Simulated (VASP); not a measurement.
# GeSe (Fm-3m) in VASP: further runs

One crystal, GeSe, is run at these levels: PBE; tasks: single point.

All numbers are computed with VASP 6.6.1; they aren't measurements. Logs are shortened: lines on timing, memory, paths and dates and some standing lists are left out, and cuts for length are marked.

**1. The crystal as given**

Symmetry: Fm-3m, No. 225, cubic system. Conventional cell: a = 5.617 Å, b = 5.617 Å, c = 5.617 Å, α = 90.00°, β = 90.00°, γ = 90.00°. Around Se (site symmetry m-3m) lie 6 Ge at 2.81 Å. Around Ge (site symmetry m-3m) lie 6 Se at 2.81 Å.

Measurements of this composition are mostly on another form, of space group No. 62.

**2. Single point, PBE, spin-orbit coupling, no magnetisation**

Input file INCAR:

```
SYSTEM = GeSe
PREC = Accurate ; ENCUT = 350
EDIFF = 1E-5 ; ISMEAR = 0
SIGMA = 0.02 ; LREAL = .FALSE.
LASPH = .TRUE. ; NELM = 100
ALGO = Normal ; ISIF = 2
LWAVE = .FALSE. ; LCHARG = .FALSE.
MAGMOM = 0 0 0 0 0 0 ; LORBIT = 11
LSORBIT = .TRUE. ; GGA_COMPAT = .FALSE.
GGA = PE ; NBANDS = 36
```

Input file KPOINTS:

```
Automatic mesh
0
G
  7 7 7
  0 0 0
```

Input file POSCAR:

```
GeSe
1.0
    0.0000000000      2.8084536552      2.8084536552
    2.8084536552      0.0000000000      2.8084536552
    2.8084536552      2.8084536552      0.0000000000
Se Ge
1 1
Direct
    0.5000000000      0.5000000000      0.5000000000
    0.0000000000      0.0000000000      0.0000000000
```

Potentials or basis: VASP PAW PBE potentials, release 64 (Se, Ge_d).

On the command line:

```sh
cat potpaw_PBE.64/Se/POTCAR potpaw_PBE.64/Ge_d/POTCAR > POTCAR
mpirun -np 1 vasp_ncl > vasp.out
```

OUTCAR:

```text
SYSTEM = GeSe
   PREC = Accurate
   ENCUT = 350
   EDIFF = 1E-5
   ISMEAR = 0
   LREAL = .FALSE.
   LASPH = .TRUE.
   NELM = 100
   ISIF = 2
   LORBIT = 11
   LSORBIT = .TRUE.
   GGA = PE

 Found     20 irreducible k-points:

 Following reciprocal coordinates:
            Coordinates               Weight
  0.000000  0.000000  0.000000      1.000000
  0.142857  0.000000  0.000000      8.000000
  0.285714  0.000000  0.000000      8.000000
  0.428571  0.000000  0.000000      8.000000
  0.142857  0.142857  0.000000      6.000000
  0.285714  0.142857  0.000000     24.000000
   k-points           NKPTS =     20   k-points in BZ     NKDIM =     20   number of bands    NBANDS=     36
   number of dos      NEDOS =    301   number of ions     NIONS =      2
   total plane-waves  NPLWV =  13824
   dimension x,y,z NGX =    24 NGY =   24 NGZ =   24
   dimension x,y,z NGXF=    48 NGYF=   48 NGZF=   48
   ions per type =               1   1
   NGX,Y,Z   is equivalent  to a cutoff of  10.05, 10.05, 10.05 a.u.
   NGXF,Y,Z  is equivalent  to a cutoff of  20.09, 20.09, 20.09 a.u.
 SYSTEM =  GeSe
   PREC   = accura    normal or accurate (medium, high low for compatibility)
   ISTART =      0    job   : 0-new  1-cont  2-samecut
   ICHARG =      2    charge: 1-file 2-atom 10-const
   ISPIN  =      1    spin polarized calculation?
   LNONCOLLINEAR =      T non collinear calculations
   LSORBIT =      T    spin-orbit coupling
   LASPH  =      T    aspherical Exc in radial PAW
   ENCUT  =  350.0 eV  25.72 Ry    5.07 a.u.   6.06  6.06  6.06*2*pi/ulx,y,z
   NELM   =    100;   NELMIN=  2; NELMDL= -5     # of ELM steps
   EDIFF  = 0.1E-04   stopping-criterion for ELM
   LREAL  =      F    real-space projection
   EDIFFG = 0.1E-03   stopping-criterion for IOM
   NSW    =      0    number of steps for IOM
   IBRION =     -1    ionic relax: 0-MD 1-quasi-New 2-CG
   NFREE  =      0    steps in history (QN), initial steepest desc. (CG)
   ISIF   =      2    stress and relaxation
   ISYM   =      2    0-nonsym 1-usesym 2-fastsym
   POTIM  = 0.5000    time-step for ionic-motion
   TEBEG  =    0.0;   TEEND  =   0.0 temperature during run
   PSTRESS=    0.0 pullay stress
   NELECT =      20.0000    total number of electrons
   NUPDOWN=      -1.0000    fix difference up-down
   EMIN   =  10.00;   EMAX   =-10.00  energy-range for DOS
   EFERMI =   0.00;   METHOD = LEGACY
   ISMEAR =     0;   SIGMA  =   0.02  broadening in eV -4-tet -1-fermi 0-gaus
   EFERMI_NEDOS =   21; number of points for ismear=-14 and -15
   IALGO  =     38    algorithm
   IMIX   =      4    mixing-type and parameters
     AMIX     =   0.40;   BMIX     =  1.00
[... 260 lines left out ...]
  in kB       15.0078120     15.0078120     15.0078120      0.0000000      0.0000000      0.0000000
  external PRESSURE =      15.0078120 kB  Pullay stress =       0.0000000 kB

 VOLUME and BASIS-vectors are now :
 -----------------------------------------------------------------------------
  energy-cutoff  :      350.00
  volume of cell :       44.30
      direct lattice vectors                 reciprocal lattice vectors
     0.000000000  2.808453655  2.808453655    -0.178033915  0.178033915  0.178033915
     2.808453655  0.000000000  2.808453655     0.178033915 -0.178033915  0.178033915
     2.808453655  2.808453655  0.000000000     0.178033915  0.178033915 -0.178033915

 POSITION                                       TOTAL-FORCE (eV/Angst)
 -----------------------------------------------------------------------------------
      2.80845      2.80845      2.80845        -0.000000     -0.000000     -0.000000
      0.00000      0.00000      0.00000         0.000000      0.000000      0.000000
 -----------------------------------------------------------------------------------
    total drift:                                0.000000     -0.000000     -0.000000

  FREE ENERGIE OF THE ION-ELECTRON SYSTEM (eV)
  ---------------------------------------------------
  free  energy   TOTEN  =        -8.4747180176 eV

  energy  without entropy=       -8.4747180176  energy(sigma->0) =       -8.47471802

 Spin-Orbit-Coupling matrix elements

 Ion:    1  E_soc:     -0.0396966
 l=   1
     0.0000000    -0.0066193    -0.0066193
    -0.0066193     0.0000000    -0.0066193
    -0.0066193    -0.0066193     0.0000000
 l=   2
     0.0000000    -0.0000010     0.0000000    -0.0000010     0.0000042
    -0.0000010     0.0000000     0.0000032    -0.0000010     0.0000011
     0.0000000     0.0000032     0.0000000     0.0000032     0.0000000
    -0.0000010    -0.0000010     0.0000032     0.0000000     0.0000011
     0.0000042     0.0000011     0.0000000     0.0000011     0.0000000
 l=   3
     0.0000000     0.0000000     0.0000000     0.0000000     0.0000000     0.0000000     0.0000000
     0.0000000     0.0000000     0.0000000     0.0000000     0.0000000     0.0000000     0.0000000
     0.0000000     0.0000000     0.0000000     0.0000000     0.0000000     0.0000000     0.0000000
     0.0000000     0.0000000     0.0000000     0.0000000     0.0000000     0.0000000     0.0000000
     0.0000000     0.0000000     0.0000000     0.0000000     0.0000000     0.0000000     0.0000000
     0.0000000     0.0000000     0.0000000     0.0000000     0.0000000     0.0000000     0.0000000
     0.0000000     0.0000000     0.0000000     0.0000000     0.0000000     0.0000000     0.0000000

 Ion:    2  E_soc:     -0.0149454
 l=   1
     0.0000000    -0.0015636    -0.0015636
    -0.0015636     0.0000000    -0.0015636
    -0.0015636    -0.0015636     0.0000000
 l=   2
     0.0000000    -0.0001841     0.0000000    -0.0001841    -0.0007432
    -0.0001841     0.0000000    -0.0005574    -0.0001841    -0.0001858
     0.0000000    -0.0005574     0.0000000    -0.0005574     0.0000000
    -0.0001841    -0.0001841    -0.0005574     0.0000000    -0.0001858
    -0.0007432    -0.0001858     0.0000000    -0.0001858     0.0000000
 l=   3
     0.0000000     0.0000000     0.0000000     0.0000000     0.0000000     0.0000000     0.0000000
     0.0000000     0.0000000     0.0000000     0.0000000     0.0000000     0.0000000     0.0000000
     0.0000000     0.0000000     0.0000000     0.0000000     0.0000000     0.0000000     0.0000000
     0.0000000     0.0000000     0.0000000     0.0000000     0.0000000     0.0000000     0.0000000
     0.0000000     0.0000000     0.0000000     0.0000000     0.0000000     0.0000000     0.0000000
     0.0000000     0.0000000     0.0000000     0.0000000     0.0000000     0.0000000     0.0000000
     0.0000000     0.0000000     0.0000000     0.0000000     0.0000000     0.0000000     0.0000000

 total charge

# of ion       s       p       d       tot
------------------------------------------
    1        1.479   2.284   0.036   3.799
    2        1.350   0.712  10.022  12.085
--------------------------------------------------
tot          2.829   2.997  10.058  15.884

 magnetization (x)

# of ion       s       p       d       tot
------------------------------------------
    1        0.000  -0.000   0.000  -0.000
    2        0.000   0.000   0.000   0.000
--------------------------------------------------
tot          0.000  -0.000   0.000  -0.000

 magnetization (y)

# of ion       s       p       d       tot
------------------------------------------
    1        0.000   0.000  -0.000   0.000
    2        0.000  -0.000   0.000  -0.000
--------------------------------------------------
tot          0.000   0.000  -0.000   0.000

 magnetization (z)

# of ion       s       p       d       tot
------------------------------------------
    1        0.000  -0.000   0.000  -0.000
    2        0.000  -0.000   0.000   0.000
--------------------------------------------------
tot          0.000  -0.000   0.000   0.000
```

Run time: 33 s. Hardware: 1 thread of AMD EPYC 7R13 (Zen 3), shared host; peak memory 0.17 GiB.

The run converged, but some of its settings lie outside the range that counts as converged, so its numbers aren't taken as properties of the crystal.

Results:

| Item | Value |
| --- | --- |
| Free energy | -8.4747 eV |
| Valence electrons inside the program's atomic spheres | Se 3.80; Ge 12.09 |

Caveat: the cutoff is under 1.25 times the usual one of these potentials, so pressure, stress and relaxed cells hold a basis-set (Pulay) error; this odd mesh misses L, where the gap lies, so gap, dielectric constants and Born charges aren't listed.

**3. Single point, PBE, spin-orbit coupling, no magnetisation**

Edit INCAR of step 2 so:

```diff
@@ -2,4 +2,4 @@
 PREC = Accurate ; ENCUT = 350
-EDIFF = 1E-5 ; ISMEAR = 0
-SIGMA = 0.02 ; LREAL = .FALSE.
+EDIFF = 1E-7 ; ISMEAR = 0
+SIGMA = 0.02 ; LREAL = Auto
 LASPH = .TRUE. ; NELM = 100
```

KPOINTS is that of step 2.

POSCAR is that of step 2.

Potentials or basis: VASP PAW PBE potentials, release 64 (Se, Ge_d).

On the command line:

```sh
cat potpaw_PBE.64/Se/POTCAR potpaw_PBE.64/Ge_d/POTCAR > POTCAR
mpirun -np 1 vasp_ncl > vasp.out
```

It took 61 s on 1 thread of AMD EPYC 7R13 (Zen 3), shared host; peak memory 0.17 GiB.

These settings aren't checked as converged: the numbers below hold their error.

What came out:

- Free energy: -8.4754 eV
- Valence electrons inside the program's atomic spheres: Se 3.80; Ge 12.09

Caveat: the cutoff is under 1.25 times the usual one of these potentials, so pressure, stress and relaxed cells hold a basis-set (Pulay) error; this odd mesh misses L, where the gap lies, so gap, dielectric constants and Born charges aren't listed.

**4. Single point, PBE, spin-orbit coupling, no magnetisation**

Edit INCAR of step 3 so:

```diff
@@ -3,3 +3,3 @@
 EDIFF = 1E-7 ; ISMEAR = 0
-SIGMA = 0.02 ; LREAL = Auto
+SIGMA = 0.2 ; LREAL = .FALSE.
 LASPH = .TRUE. ; NELM = 100
```

KPOINTS is that of step 3.

POSCAR is that of step 3.

Potentials or basis: VASP PAW PBE potentials, release 64 (Se, Ge_d).

On the command line:

```sh
cat potpaw_PBE.64/Se/POTCAR potpaw_PBE.64/Ge_d/POTCAR > POTCAR
mpirun -np 1 vasp_ncl > vasp.out
```

OUTCAR:

```text
SYSTEM = GeSe
   PREC = Accurate
   ENCUT = 350
   EDIFF = 1E-7
   ISMEAR = 0
   LREAL = .FALSE.
   LASPH = .TRUE.
   NELM = 100
   ISIF = 2
   LORBIT = 11
   LSORBIT = .TRUE.
   GGA = PE

 Found     20 irreducible k-points:

 Following reciprocal coordinates:
            Coordinates               Weight
  0.000000  0.000000  0.000000      1.000000
  0.142857  0.000000  0.000000      8.000000
  0.285714  0.000000  0.000000      8.000000
  0.428571  0.000000  0.000000      8.000000
  0.142857  0.142857  0.000000      6.000000
  0.285714  0.142857  0.000000     24.000000
   k-points           NKPTS =     20   k-points in BZ     NKDIM =     20   number of bands    NBANDS=     36
   number of dos      NEDOS =    301   number of ions     NIONS =      2
   total plane-waves  NPLWV =  13824
   dimension x,y,z NGX =    24 NGY =   24 NGZ =   24
   dimension x,y,z NGXF=    48 NGYF=   48 NGZF=   48
   ions per type =               1   1
   NGX,Y,Z   is equivalent  to a cutoff of  10.05, 10.05, 10.05 a.u.
   NGXF,Y,Z  is equivalent  to a cutoff of  20.09, 20.09, 20.09 a.u.
 SYSTEM =  GeSe
   PREC   = accura    normal or accurate (medium, high low for compatibility)
[... 328 lines left out ...]
     0.0000000     0.0000000     0.0000000     0.0000000     0.0000000     0.0000000     0.0000000
     0.0000000     0.0000000     0.0000000     0.0000000     0.0000000     0.0000000     0.0000000
     0.0000000     0.0000000     0.0000000     0.0000000     0.0000000     0.0000000     0.0000000
     0.0000000     0.0000000     0.0000000     0.0000000     0.0000000     0.0000000     0.0000000
     0.0000000     0.0000000     0.0000000     0.0000000     0.0000000     0.0000000     0.0000000
     0.0000000     0.0000000     0.0000000     0.0000000     0.0000000     0.0000000     0.0000000

 Ion:    2  E_soc:     -0.0149514
 l=   1
     0.0000000    -0.0015646    -0.0015646
    -0.0015646     0.0000000    -0.0015646
    -0.0015646    -0.0015646     0.0000000
 l=   2
     0.0000000    -0.0001841     0.0000000    -0.0001841    -0.0007432
    -0.0001841     0.0000000    -0.0005574    -0.0001841    -0.0001858
     0.0000000    -0.0005574     0.0000000    -0.0005574     0.0000000
    -0.0001841    -0.0001841    -0.0005574     0.0000000    -0.0001858
    -0.0007432    -0.0001858     0.0000000    -0.0001858     0.0000000
 l=   3
     0.0000000     0.0000000     0.0000000     0.0000000     0.0000000     0.0000000     0.0000000
     0.0000000     0.0000000     0.0000000     0.0000000     0.0000000     0.0000000     0.0000000
     0.0000000     0.0000000     0.0000000     0.0000000     0.0000000     0.0000000     0.0000000
     0.0000000     0.0000000     0.0000000     0.0000000     0.0000000     0.0000000     0.0000000
     0.0000000     0.0000000     0.0000000     0.0000000     0.0000000     0.0000000     0.0000000
     0.0000000     0.0000000     0.0000000     0.0000000     0.0000000     0.0000000     0.0000000
     0.0000000     0.0000000     0.0000000     0.0000000     0.0000000     0.0000000     0.0000000

 total charge

# of ion       s       p       d       tot
------------------------------------------
    1        1.479   2.284   0.036   3.799
    2        1.350   0.712  10.022  12.085
--------------------------------------------------
tot          2.829   2.997  10.058  15.884

 magnetization (x)

# of ion       s       p       d       tot
------------------------------------------
    1        0.000   0.000   0.000   0.000
    2       -0.000  -0.000   0.000  -0.000
--------------------------------------------------
tot         -0.000  -0.000   0.000  -0.000

 magnetization (y)

# of ion       s       p       d       tot
------------------------------------------
    1        0.000   0.000   0.000   0.000
    2        0.000  -0.000   0.000   0.000
--------------------------------------------------
tot          0.000  -0.000   0.000   0.000

 magnetization (z)

# of ion       s       p       d       tot
------------------------------------------
    1       -0.000   0.000   0.000   0.000
    2       -0.000   0.000   0.000  -0.000
--------------------------------------------------
tot         -0.000   0.000   0.000  -0.000
```

OSZICAR:

```text
N       E                     dE             d eps       ncg     rms          rms(c)
DAV:   1     0.159872513011E+03    0.15987E+03   -0.70865E+03  1872   0.192E+03
DAV:   2     0.190022026223E+02   -0.14087E+03   -0.13203E+03  1472   0.581E+02
DAV:   3    -0.739006633041E+01   -0.26392E+02   -0.25958E+02  1672   0.124E+02
DAV:   4    -0.854355763481E+01   -0.11535E+01   -0.11515E+01  1700   0.303E+01
DAV:   5    -0.856159048160E+01   -0.18033E-01   -0.18031E-01  1696   0.429E+00    0.316E+00
DAV:   6    -0.847079039262E+01    0.90800E-01   -0.17067E-01  1936   0.281E+00    0.190E+00
DAV:   7    -0.847300618690E+01   -0.22158E-02   -0.47524E-02  1692   0.103E+00    0.929E-01
DAV:   8    -0.847451365098E+01   -0.15075E-02   -0.40550E-03  1828   0.701E-01    0.409E-01
DAV:   9    -0.847473615332E+01   -0.22250E-03   -0.30947E-04  1604   0.121E-01    0.899E-02
DAV:  10    -0.847470661880E+01    0.29535E-04   -0.29626E-04  1992   0.193E-01    0.272E-02
DAV:  11    -0.847472782736E+01   -0.21209E-04   -0.70071E-05  1624   0.496E-02    0.726E-03
DAV:  12    -0.847472902753E+01   -0.12002E-05   -0.44956E-06  1832   0.243E-02    0.160E-03
DAV:  13    -0.847472900104E+01    0.26485E-07   -0.29497E-07  1820   0.630E-03
   1 F= -.84747290E+01 E0= -.84746690E+01  d E =-.119915E-03  mag=    -0.0000     0.0000     0.0000
```

stdout:

```text
POSCAR found type information on POSCAR SeGe
 POSCAR found :  2 types and       2 ions
 scaLAPACK will be used
 LDA part: xc-table for (Slater+PW92), standard interpolation
 POSCAR, INCAR and KPOINTS ok, starting setup
 FFT: planning ... GRIDC
 FFT: planning ... GRID_SOFT
 FFT: planning ... GRID
 WAVECAR not read
 entering main loop
```

Run time: 43 s. Hardware: 1 thread of AMD EPYC 7R13 (Zen 3), shared host; peak memory 0.17 GiB.

The run converged, but some of its settings lie outside the range that counts as converged, so its numbers aren't taken as properties of the crystal.

Results:

```yaml
Free_energy: -8.4747 eV
Valence_electrons_inside_the_program's_atomic_spheres: Se 3.80; Ge 12.09
```

Caveat: the cutoff is under 1.25 times the usual one of these potentials, so pressure, stress and relaxed cells hold a basis-set (Pulay) error; this odd mesh misses L, where the gap lies, so gap, dielectric constants and Born charges aren't listed.

(Continued in part 2 of 2.)
